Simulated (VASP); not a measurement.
GeO₂ (rutile): the band gap from VASP (plane waves, PAW) at several levels of theory. Gaps are without spin-orbit coupling. Each level names its cell: its own relaxed one, PBE's, or the starting one. A gap is the smallest over the k-mesh and a band path; hybrids may have named points in place of the path, and GW has the mesh alone.

```json
[
 {"level": "LDA (own cell)", "band gap (eV)": "1.83", "error against measurement (eV)": "-2.85"},
 {"level": "PBE (own cell)", "band gap (eV)": "1.19", "error against measurement (eV)": "-3.49"},
 {"level": "PBEsol (own cell)", "band gap (eV)": "1.57", "error against measurement (eV)": "-3.11"},
 {"level": "SCAN (own cell)", "band gap (eV)": "2.28", "error against measurement (eV)": "-2.40"},
 {"level": "r2SCAN (own cell)", "band gap (eV)": "2.40", "error against measurement (eV)": "-2.28"}
]
```

Measured: 4.68 eV (as given by Kelsey A. Mengle et al., Journal of Applied Physics (2019), arXiv:1905.10301).

The cell of the LDA (own cell) run:

```cif
data_Ge2O4
_chemical_formula_sum 'Ge2 O4'
_space_group_name_H-M_alt 'P 1'
_space_group_IT_number 1
_cell_length_a 4.38822
_cell_length_b 4.38822
_cell_length_c 2.87221
_cell_angle_alpha 90.000
_cell_angle_beta 90.000
_cell_angle_gamma 90.000
loop_
_space_group_symop_operation_xyz
  'x, y, z'
loop_
_atom_site_label
_atom_site_type_symbol
_atom_site_fract_x
_atom_site_fract_y
_atom_site_fract_z
_atom_site_occupancy
Ge1 Ge 0.00000 0.00000 0.00000 1
Ge2 Ge 0.50000 0.50000 0.50000 1
O1 O 0.30575 0.30575 0.00000 1
O2 O 0.80575 0.19425 0.50000 1
O3 O 0.19425 0.80575 0.50000 1
O4 O 0.69425 0.69425 0.00000 1
```

Only levels that ran to the end are used. Left out are those held back, those with too coarse a band path, GW runs whose mesh misses a band edge, hybrids' fits of cells that aren't cubic and levels without matching references; a question may draw on a part of the rest.

The compound is GeO2 in the rutile structure.
